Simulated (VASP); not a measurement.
# Dynamics of TiB2 at finite temperature, part 2 of 3

Wanted: temperature and structure of TiB2 along a short trajectory. The start is a cell from a database of measured crystal structures.

VASP 6.6.1; PBE; plane waves and PAW (Ti, B).

So far. Step 2 (Relax the host): The run ended after 4 ionic steps, 0.000 eV below its first step, once forces and stress met EDIFFG = -0.02.

### 3. Molecular dynamics

System of this step: TiB2. The structure is hexagonal, space group P6/mmm (No. 191). Conventional cell: a = 3.035 Å, b = 3.035 Å, c = 3.221 Å, α = 90.00°, β = 90.00°, γ = 120.00°. Nearest to Ti lie 12 B at 2.38 Å. Nearest to B lie 3 B at 1.75 Å and 6 Ti at 2.38 Å. Farther neighbours are not listed.

Few k-points, a looser threshold and, at fixed cell, a modest cutoff make many steps affordable, at some cost in the accuracy of forces and more in that of pressure. The electronic smearing is set to the highest ionic temperature of the stage, and to no less than 300 K.

Input file INCAR:

```
SYSTEM = TiB2
PREC = Normal
ENCUT = 280
EDIFF = 1E-04
NELM = 120
ISMEAR = -1
SIGMA = 0.0259
LREAL = Auto
ALGO = VeryFast
GGA = PE
NBANDS = 88
LASPH = .TRUE.
LWAVE = .FALSE.
LCHARG = .FALSE.
KPAR = 4
IBRION = 0
NSW = 150
POTIM = 1
TEBEG = 300
TEEND = 300
ISYM = 0
ISIF = 2
NELMIN = 4
MAXMIX = 40
NBLOCK = 1
RANDOM_SEED = 198642 0 0
NWRITE = 1
MDALGO = 4
NHC_NCHAINS = 3
NHC_PERIOD = 40
```

Input file POSCAR:

```
TiB2
1.0
   -4.5527781033      2.6285476634      3.2210899176
    4.5527781033     -2.6285476634      3.2210899176
    4.5527781033      7.8856429902     -9.6632697528
Ti B
12 24
Direct
    0.0000000000      0.0000000000      0.0000000000
    0.5000000000      0.5000000000      0.0000000000
    0.5000000000      0.0000000000      0.1666666667
    0.0000000000      0.5000000000      0.1666666667
    0.0000000000      0.0000000000      0.3333333333
    0.5000000000      0.5000000000      0.3333333333
    0.5000000000      0.0000000000      0.5000000000
    0.0000000000      0.5000000000      0.5000000000
    0.0000000000      0.0000000000      0.6666666667
    0.5000000000      0.5000000000      0.6666666667
    0.5000000000      0.0000000000      0.8333333333
    0.0000000000      0.5000000000      0.8333333333
    0.4166666666      0.5833333333      0.1666666667
    0.9166666666      0.0833333333      0.1666666667
    0.9166666666      0.5833333333      0.3333333333
    0.4166666666      0.0833333333      0.3333333333
    0.4166666666      0.5833333333      0.5000000000
    0.9166666666      0.0833333333      0.5000000000
    0.9166666667      0.5833333333      0.6666666667
    0.4166666666      0.0833333333      0.6666666667
    0.4166666667      0.5833333334      0.8333333333
    0.9166666667      0.0833333333      0.8333333333
    0.9166666666      0.5833333333      0.0000000000
    0.4166666666      0.0833333333      0.0000000000
    0.5833333333      0.4166666666      0.1666666667
    0.0833333333      0.9166666666      0.1666666667
    0.0833333333      0.4166666666      0.3333333333
    0.5833333333      0.9166666666      0.3333333333
    0.5833333334      0.4166666666      0.5000000000
    0.0833333333      0.9166666666      0.5000000000
    0.0833333334      0.4166666667      0.6666666667
    0.5833333333      0.9166666666      0.6666666667
    0.5833333334      0.4166666667      0.8333333333
    0.0833333333      0.9166666666      0.8333333333
    0.0833333333      0.4166666666      0.0000000000
    0.5833333333      0.9166666666      0.0000000000
```

Input file KPOINTS:

```
Automatic mesh
0
Gamma
2 2 2
0 0 0
```

PAW data sets: Ti and B (PBE family, release 64).

The run is started by

```
> mpirun -np 4 vasp_std
```

Output:

```text
[banner, memory and clock lines left out]
running    4 mpi-ranks, on    1 nodes
 distrk:  each k-point on    1 cores,    4 groups
 distr:  one band on    1 cores,    1 groups

 POSCAR found type information on POSCAR TiB
 POSCAR found :  2 types and      36 ions
 LDA part: xc-table for (Slater+PW92), standard interpolation
 POSCAR, INCAR and KPOINTS ok, starting setup
 FFT: planning ... GRIDC
 FFT: planning ... GRID_SOFT
 FFT: planning ... GRID
 WAVECAR not read
 prediction of wavefunctions initialized - no I/O
 entering main loop
       N       E                     dE             d eps       ncg     rms          rms(c)
RMM:   1     0.551231520240E+03    0.55123E+03   -0.22890E+04   704   0.662E+02
RMM:   2    -0.626324393415E+02   -0.61386E+03   -0.57624E+03   704   0.197E+02
RMM:   3    -0.233790312972E+03   -0.17116E+03   -0.16528E+03   704   0.106E+02
RMM:   4    -0.310365619035E+03   -0.76575E+02   -0.65377E+02   704   0.100E+02
RMM:   5    -0.334813084053E+03   -0.24447E+02   -0.24247E+02   704   0.478E+01
RMM:   6    -0.346015463810E+03   -0.11202E+02   -0.93370E+01   704   0.382E+01
RMM:   7    -0.349507586418E+03   -0.34921E+01   -0.33740E+01   704   0.174E+01
RMM:   8    -0.351015429904E+03   -0.15078E+01   -0.12665E+01   704   0.135E+01
RMM:   9    -0.351809400340E+03   -0.79397E+00   -0.76594E+00  1625   0.630E+00
RMM:  10    -0.351891759316E+03   -0.82359E-01   -0.65605E-01  1638   0.163E+00
RMM:  11    -0.351903194772E+03   -0.11435E-01   -0.89860E-02  1767   0.689E-01
RMM:  12    -0.351904155130E+03   -0.96036E-03   -0.78925E-03  1416   0.168E-01    0.784E+01
RMM:  13    -0.292319276739E+03    0.59585E+02   -0.30310E+02  2372   0.484E+01    0.171E+01
RMM:  14    -0.291653013046E+03    0.66626E+00   -0.13173E+01  2014   0.111E+01    0.161E+01
RMM:  15    -0.291468881001E+03    0.18413E+00   -0.86268E+00  2015   0.816E+00    0.611E+00
RMM:  16    -0.290994457727E+03    0.47442E+00   -0.26776E+00  1745   0.485E+00    0.540E-01
RMM:  17    -0.291003623435E+03   -0.91657E-02   -0.11191E-01  1420   0.102E+00    0.750E-01
RMM:  18    -0.290995624842E+03    0.79986E-02   -0.22699E-02  1408   0.643E-01    0.244E-01
RMM:  19    -0.290993938634E+03    0.16862E-02   -0.44035E-03  1413   0.204E-01    0.121E-01
RMM:  20    -0.290993581748E+03    0.35689E-03   -0.38055E-03  1415   0.158E-01    0.457E-02
RMM:  21    -0.290993745129E+03   -0.16338E-03   -0.14011E-03  1273   0.815E-02    0.616E-02
RMM:  22    -0.290993697424E+03    0.47705E-04   -0.10473E-04   944   0.357E-02
      1 T=   300. E= -.28963663E+03 F= -.29099370E+03 E0= -.29097437E+03  EK= 0.13571E+01 SP= -.41E-05 SK= 0.40E-05
 bond charge predicted
       N       E                     dE             d eps       ncg     rms          rms(c)
RMM:   1    -0.290973941968E+03    0.19803E-01   -0.15849E+00  1408   0.395E+00    0.429E-01
RMM:   2    -0.290977318959E+03   -0.33770E-02   -0.61216E-02  1408   0.106E+00    0.182E-01
RMM:   3    -0.290977670286E+03   -0.35133E-03   -0.12243E-02  1428   0.376E-01    0.166E-01
RMM:   4    -0.290977296680E+03    0.37361E-03   -0.30650E-03  1409   0.206E-01    0.894E-02
RMM:   5    -0.290977241649E+03    0.55030E-04   -0.12516E-03  1427   0.964E-02    0.323E-02
RMM:   6    -0.290977258026E+03   -0.16377E-04   -0.26329E-04  1053   0.545E-02
      2 T=   296. E= -.28963669E+03 F= -.29097726E+03 E0= -.29095796E+03  EK= 0.13406E+01 SP= -.39E-04 SK= 0.36E-04
[... from here on, the cycles between the ionic steps are left out ...]
      3 T=   286. E= -.28963671E+03 F= -.29092995E+03 E0= -.29091069E+03  EK= 0.12933E+01 SP= -.13E-03 SK= 0.10E-03
      5 T=   248. E= -.28963576E+03 F= -.29075777E+03 E0= -.29073882E+03  EK= 0.11224E+01 SP= -.76E-03 SK= 0.38E-03
      7 T=   197. E= -.28963459E+03 F= -.29052366E+03 E0= -.29050565E+03  EK= 0.89062E+00 SP= -.27E-02 SK= 0.12E-02
      9 T=   145. E= -.28963346E+03 F= -.29028798E+03 E0= -.29027113E+03  EK= 0.65828E+00 SP= -.72E-02 SK= 0.34E-02
     11 T=   106. E= -.28963282E+03 F= -.29010477E+03 E0= -.29008879E+03  EK= 0.47877E+00 SP= -.15E-01 SK= 0.85E-02
     13 T=    84. E= -.28963266E+03 F= -.29000511E+03 E0= -.28998967E+03  EK= 0.38299E+00 SP= -.28E-01 SK= 0.17E-01
     15 T=    82. E= -.28963272E+03 F= -.28999024E+03 E0= -.28997520E+03  EK= 0.37271E+00 SP= -.46E-01 SK= 0.31E-01
     17 T=    94. E= -.28963270E+03 F= -.29003714E+03 E0= -.29002248E+03  EK= 0.42608E+00 SP= -.69E-01 SK= 0.47E-01
     19 T=   112. E= -.28963239E+03 F= -.29011132E+03 E0= -.29009695E+03  EK= 0.50981E+00 SP= -.96E-01 SK= 0.65E-01
     21 T=   130. E= -.28963183E+03 F= -.29018013E+03 E0= -.29016576E+03  EK= 0.59178E+00 SP= -.13E+00 SK= 0.84E-01
     23 T=   143. E= -.28963121E+03 F= -.29022216E+03 E0= -.29020747E+03  EK= 0.65022E+00 SP= -.16E+00 SK= 0.10E+00
     25 T=   149. E= -.28963065E+03 F= -.29023071E+03 E0= -.29021555E+03  EK= 0.67744E+00 SP= -.20E+00 SK= 0.12E+00
     27 T=   149. E= -.28963020E+03 F= -.29021299E+03 E0= -.29019756E+03  EK= 0.67948E+00 SP= -.24E+00 SK= 0.14E+00
     29 T=   147. E= -.28962989E+03 F= -.29018533E+03 E0= -.29017018E+03  EK= 0.67173E+00 SP= -.28E+00 SK= 0.16E+00
     31 T=   147. E= -.28962981E+03 F= -.29016505E+03 E0= -.29015066E+03  EK= 0.67097E+00 SP= -.31E+00 SK= 0.18E+00
     33 T=   151. E= -.28962992E+03 F= -.29016126E+03 E0= -.29014770E+03  EK= 0.68628E+00 SP= -.35E+00 SK= 0.19E+00
     35 T=   157. E= -.28963021E+03 F= -.29017030E+03 E0= -.29015727E+03  EK= 0.71409E+00 SP= -.38E+00 SK= 0.21E+00
     37 T=   163. E= -.28963060E+03 F= -.29017766E+03 E0= -.29016470E+03  EK= 0.73977E+00 SP= -.41E+00 SK= 0.22E+00
     39 T=   164. E= -.28963097E+03 F= -.29016631E+03 E0= -.29015294E+03  EK= 0.74599E+00 SP= -.44E+00 SK= 0.23E+00
     41 T=   159. E= -.28963123E+03 F= -.29012791E+03 E0= -.29011375E+03  EK= 0.72395E+00 SP= -.47E+00 SK= 0.24E+00
     43 T=   150. E= -.28963126E+03 F= -.29007005E+03 E0= -.29005495E+03  EK= 0.68107E+00 SP= -.49E+00 SK= 0.25E+00
     45 T=   141. E= -.28963106E+03 F= -.29001649E+03 E0= -.29000042E+03  EK= 0.64125E+00 SP= -.51E+00 SK= 0.25E+00
     47 T=   140. E= -.28963074E+03 F= -.28999792E+03 E0= -.28998087E+03  EK= 0.63579E+00 SP= -.53E+00 SK= 0.26E+00
     49 T=   152. E= -.28963043E+03 F= -.29003788E+03 E0= -.29001982E+03  EK= 0.68922E+00 SP= -.55E+00 SK= 0.27E+00
     51 T=   177. E= -.28963017E+03 F= -.29014060E+03 E0= -.29012157E+03  EK= 0.80702E+00 SP= -.57E+00 SK= 0.27E+00
     53 T=   214. E= -.28962998E+03 F= -.29028730E+03 E0= -.29026751E+03  EK= 0.97135E+00 SP= -.59E+00 SK= 0.27E+00
     55 T=   252. E= -.28962994E+03 F= -.29044259E+03 E0= -.29042247E+03  EK= 0.11469E+01 SP= -.61E+00 SK= 0.27E+00
     57 T=   285. E= -.28963007E+03 F= -.29056719E+03 E0= -.29054729E+03  EK= 0.12936E+01 SP= -.63E+00 SK= 0.27E+00
     59 T=   304. E= -.28963034E+03 F= -.29062995E+03 E0= -.29061088E+03  EK= 0.13789E+01 SP= -.64E+00 SK= 0.26E+00
     61 T=   305. E= -.28963062E+03 F= -.29061534E+03 E0= -.29059756E+03  EK= 0.13859E+01 SP= -.66E+00 SK= 0.25E+00
     63 T=   290. E= -.28963084E+03 F= -.29052616E+03 E0= -.29050968E+03  EK= 0.13166E+01 SP= -.67E+00 SK= 0.25E+00
     65 T=   262. E= -.28963086E+03 F= -.29038239E+03 E0= -.29036687E+03  EK= 0.11906E+01 SP= -.68E+00 SK= 0.24E+00
     67 T=   229. E= -.28963079E+03 F= -.29021563E+03 E0= -.29020084E+03  EK= 0.10397E+01 SP= -.70E+00 SK= 0.24E+00
     69 T=   198. E= -.28963073E+03 F= -.29005956E+03 E0= -.29004552E+03  EK= 0.89795E+00 SP= -.71E+00 SK= 0.24E+00
     71 T=   174. E= -.28963073E+03 F= -.28993961E+03 E0= -.28992630E+03  EK= 0.79134E+00 SP= -.73E+00 SK= 0.24E+00
     73 T=   161. E= -.28963079E+03 F= -.28986636E+03 E0= -.28985377E+03  EK= 0.73118E+00 SP= -.74E+00 SK= 0.25E+00
     75 T=   157. E= -.28963083E+03 F= -.28983519E+03 E0= -.28982321E+03  EK= 0.71366E+00 SP= -.76E+00 SK= 0.25E+00
     77 T=   159. E= -.28963080E+03 F= -.28982977E+03 E0= -.28981818E+03  EK= 0.72313E+00 SP= -.79E+00 SK= 0.26E+00
     79 T=   162. E= -.28963071E+03 F= -.28982933E+03 E0= -.28981788E+03  EK= 0.73907E+00 SP= -.81E+00 SK= 0.27E+00
     81 T=   164. E= -.28963049E+03 F= -.28981742E+03 E0= -.28980618E+03  EK= 0.74495E+00 SP= -.84E+00 SK= 0.28E+00
     83 T=   162. E= -.28963012E+03 F= -.28978996E+03 E0= -.28977913E+03  EK= 0.73626E+00 SP= -.86E+00 SK= 0.29E+00
     85 T=   159. E= -.28962963E+03 F= -.28975862E+03 E0= -.28974802E+03  EK= 0.72429E+00 SP= -.89E+00 SK= 0.30E+00
     87 T=   160. E= -.28962916E+03 F= -.28974428E+03 E0= -.28973336E+03  EK= 0.72983E+00 SP= -.92E+00 SK= 0.31E+00
     89 T=   169. E= -.28962876E+03 F= -.28976249E+03 E0= -.28975061E+03  EK= 0.76894E+00 SP= -.95E+00 SK= 0.32E+00
     91 T=   185. E= -.28962848E+03 F= -.28981269E+03 E0= -.28979932E+03  EK= 0.84174E+00 SP= -.99E+00 SK= 0.33E+00
     93 T=   205. E= -.28962823E+03 F= -.28987871E+03 E0= -.28986366E+03  EK= 0.93261E+00 SP= -.10E+01 SK= 0.33E+00
     95 T=   224. E= -.28962801E+03 F= -.28993976E+03 E0= -.28992346E+03  EK= 0.10205E+01 SP= -.10E+01 SK= 0.34E+00
     97 T=   239. E= -.28962784E+03 F= -.28998019E+03 E0= -.28996380E+03  EK= 0.10891E+01 SP= -.11E+01 SK= 0.34E+00
     99 T=   249. E= -.28962773E+03 F= -.28999474E+03 E0= -.28997927E+03  EK= 0.11321E+01 SP= -.11E+01 SK= 0.34E+00
    101 T=   254. E= -.28962766E+03 F= -.28998914E+03 E0= -.28997455E+03  EK= 0.11546E+01 SP= -.11E+01 SK= 0.34E+00
    103 T=   257. E= -.28962756E+03 F= -.28997701E+03 E0= -.28996273E+03  EK= 0.11699E+01 SP= -.12E+01 SK= 0.33E+00
    105 T=   262. E= -.28962758E+03 F= -.28997328E+03 E0= -.28995933E+03  EK= 0.11928E+01 SP= -.12E+01 SK= 0.33E+00
    107 T=   271. E= -.28962765E+03 F= -.28998583E+03 E0= -.28997229E+03  EK= 0.12315E+01 SP= -.12E+01 SK= 0.33E+00
    109 T=   283. E= -.28962777E+03 F= -.29001355E+03 E0= -.28999991E+03  EK= 0.12853E+01 SP= -.12E+01 SK= 0.32E+00
    111 T=   296. E= -.28962799E+03 F= -.29004765E+03 E0= -.29003311E+03  EK= 0.13455E+01 SP= -.12E+01 SK= 0.32E+00
    113 T=   308. E= -.28962832E+03 F= -.29007464E+03 E0= -.29005837E+03  EK= 0.13981E+01 SP= -.13E+01 SK= 0.31E+00
    115 T=   314. E= -.28962869E+03 F= -.29008010E+03 E0= -.29006193E+03  EK= 0.14286E+01 SP= -.13E+01 SK= 0.30E+00
    117 T=   314. E= -.28962912E+03 F= -.29005347E+03 E0= -.29003460E+03  EK= 0.14257E+01 SP= -.13E+01 SK= 0.29E+00
    119 T=   305. E= -.28962949E+03 F= -.28999138E+03 E0= -.28997317E+03  EK= 0.13858E+01 SP= -.13E+01 SK= 0.28E+00
    121 T=   290. E= -.28962962E+03 F= -.28990079E+03 E0= -.28988383E+03  EK= 0.13159E+01 SP= -.13E+01 SK= 0.28E+00
    123 T=   272. E= -.28962951E+03 F= -.28980120E+03 E0= -.28978550E+03  EK= 0.12356E+01 SP= -.13E+01 SK= 0.27E+00
    125 T=   259. E= -.28962925E+03 F= -.28972135E+03 E0= -.28970677E+03  EK= 0.11741E+01 SP= -.14E+01 SK= 0.27E+00
    127 T=   255. E= -.28962905E+03 F= -.28968842E+03 E0= -.28967489E+03  EK= 0.11591E+01 SP= -.14E+01 SK= 0.27E+00
    129 T=   264. E= -.28962915E+03 F= -.28971160E+03 E0= -.28969925E+03  EK= 0.12006E+01 SP= -.14E+01 SK= 0.26E+00
    131 T=   282. E= -.28962955E+03 F= -.28977054E+03 E0= -.28975944E+03  EK= 0.12788E+01 SP= -.14E+01 SK= 0.26E+00
    133 T=   297. E= -.28963005E+03 F= -.28982173E+03 E0= -.28981157E+03  EK= 0.13502E+01 SP= -.14E+01 SK= 0.25E+00
    135 T=   302. E= -.28963043E+03 F= -.28982171E+03 E0= -.28981200E+03  EK= 0.13709E+01 SP= -.14E+01 SK= 0.25E+00
    137 T=   291. E= -.28963050E+03 F= -.28975076E+03 E0= -.28974091E+03  EK= 0.13203E+01 SP= -.14E+01 SK= 0.24E+00
    139 T=   266. E= -.28963028E+03 F= -.28962085E+03 E0= -.28961010E+03  EK= 0.12097E+01 SP= -.15E+01 SK= 0.24E+00
    141 T=   237. E= -.28962992E+03 F= -.28946907E+03 E0= -.28945698E+03  EK= 0.10757E+01 SP= -.15E+01 SK= 0.24E+00
    143 T=   212. E= -.28962960E+03 F= -.28933971E+03 E0= -.28932685E+03  EK= 0.96288E+00 SP= -.15E+01 SK= 0.24E+00
    145 T=   199. E= -.28962936E+03 F= -.28926614E+03 E0= -.28925329E+03  EK= 0.90543E+00 SP= -.15E+01 SK= 0.24E+00
    147 T=   202. E= -.28962912E+03 F= -.28926143E+03 E0= -.28924900E+03  EK= 0.91759E+00 SP= -.15E+01 SK= 0.24E+00
    149 T=   219. E= -.28962882E+03 F= -.28931903E+03 E0= -.28930703E+03  EK= 0.99405E+00 SP= -.15E+01 SK= 0.24E+00
Information: wavefunction orthogonal band   78  0.8942
Information: wavefunction orthogonal band   84  0.8543
 bond charge predicted
 prediction of wavefunctions
       N       E                     dE             d eps       ncg     rms          rms(c)
RMM:   1    -0.289365194584E+03   -0.46171E-01   -0.49137E-03  1507   0.201E-01    0.545E-03
RMM:   2    -0.289365277627E+03   -0.83044E-04   -0.98232E-04  1258   0.703E-02    0.350E-03
RMM:   3    -0.289365292660E+03   -0.15032E-04   -0.14969E-04   981   0.338E-02    0.208E-03
RMM:   4    -0.289365296858E+03   -0.41978E-05   -0.41649E-05   833   0.189E-02
    150 T=   231. E= -.28962863E+03 F= -.28936530E+03 E0= -.28935339E+03  EK= 0.10508E+01 SP= -.16E+01 SK= 0.24E+00
Information: wavefunction orthogonal band   80  0.8517
Information: wavefunction orthogonal band   87  0.8940
Information: wavefunction orthogonal band   88  0.8930
 bond charge predicted
 prediction of wavefunctions
 wavefunctions rotated
```

It took 27 min on 4 MPI ranks of Intel Xeon 6975P-C (Granite Rapids), shared host; peak memory 1.3 GiB; 74 min of CPU time.

(Part 2 of 3 ends here.)

[Lines on the potential files, build, host, timing and source positions are cut from VASP's logs without a mark.]

[Logs are printed without paths, hosts, clocks, repeated set-up lines and the standing remarks that a program may print on its own settings, such as how far it seeks lower states.]

[Hosts, paths, dates, database ids (printed as entryN), source tags and the programs' standing remarks are cut or masked in the printed files.]

[Runs that stopped without an error message from VASP are left out.]
